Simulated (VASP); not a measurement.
Input of a VASP 6.6.1 run:

Contents of INCAR:

```
SYSTEM = LuSeO3F
  PREC = Accurate
  ENCUT = 520
  EDIFF = 1E-6
  ISMEAR = -1
  SIGMA = 0.05
  LREAL = Auto
  LASPH = .TRUE.
  NELM = 100
  ALGO = Normal
  ISIF = 2
  LWAVE = .FALSE.
  LCHARG = .TRUE.
  GGA = PS
  LELF = .TRUE.
  LVHAR = .TRUE.
  NBANDS = 130
```

KPOINTS

```
regular mesh
0
G
  1 1 2
  0 0 0
```

Contents of POSCAR:

```
LuSeO3F
1.0
   -4.2994010000     -6.9267470000      0.0000000000
    4.2994010000     -6.9267470000      0.0000000000
   -0.6014240000      0.0000000000      6.5004590000
Lu Se O F
4 4 12 4
Direct
    0.0884290897      0.6569280021      0.6236944191
    0.8850475072      0.3525464167      0.3594207732
    0.6235363103      0.1502901338      0.6360320094
    0.3956793834      0.8559759752      0.3905724196
    0.8001634221      0.4423967580      0.8601546445
    0.2025339419      0.5384776758      0.1469127026
    0.2700804767      0.9687550113      0.8532782070
    0.7175877248      0.0318116686      0.1424514792
    0.1007933889      0.6610649553      0.9474715555
    0.9305940991      0.2995937510      0.0263981359
    0.9508937649      0.4745083756      0.6684604887
    0.2519522980      0.6713238084      0.3386068584
    0.0507355879      0.5222173437      0.3183929012
    0.7873070388      0.2899518823      0.6803365732
    0.5627964885      0.1559535973      0.9826998370
    0.4186879397      0.8466101865      0.0234598818
    0.4201147060      1.0009997074      0.6808134626
    0.7300981350      0.1939864317      0.2912102053
    0.5743584512     -0.0183543125      0.3280383739
    0.2723084292      0.7953211522      0.6836132648
    0.4135791639      0.3952131884      0.5781899401
    0.6481897049      0.6145964197      0.3572670791
    0.8668247860      0.9171728105      0.6070032901
    0.1360639909      0.0950690359      0.3820037939
```

Potentials or basis: VASP PAW PBE potentials, release 64 (Lu, Se, O, F).

Command:

```sh
$ cat potpaw_PBE.64/Lu/POTCAR potpaw_PBE.64/Se/POTCAR potpaw_PBE.64/O/POTCAR potpaw_PBE.64/F/POTCAR > POTCAR
$ mpirun -np 1 vasp_std > vasp.out
```

(1) Predict the pressure.

(2) What does it give for the band gap on the k mesh?

(3) Estimate the largest force.

## Answers

(1) 0.7 GPa.

(2) 3.39 eV.

(3) 3.466 eV/Å.

Caveat: the k points lie up to 0.86 Å⁻¹ apart; the atoms stand as in a frame of molecular dynamics; the PAW data sets were made with another functional, which shifts forces and pressure a little; spin-orbit coupling is left out, which moves the levels of the heavy elements; an odd mesh through Γ misses points on the zone boundary, where band edges can lie.

The PBEsol single point behind this (24 atoms in its input) needed 5 min of wall time on one MPI rank of Intel Xeon Platinum 8259CL (Skylake/Cascade Lake). The host was shared with other jobs.
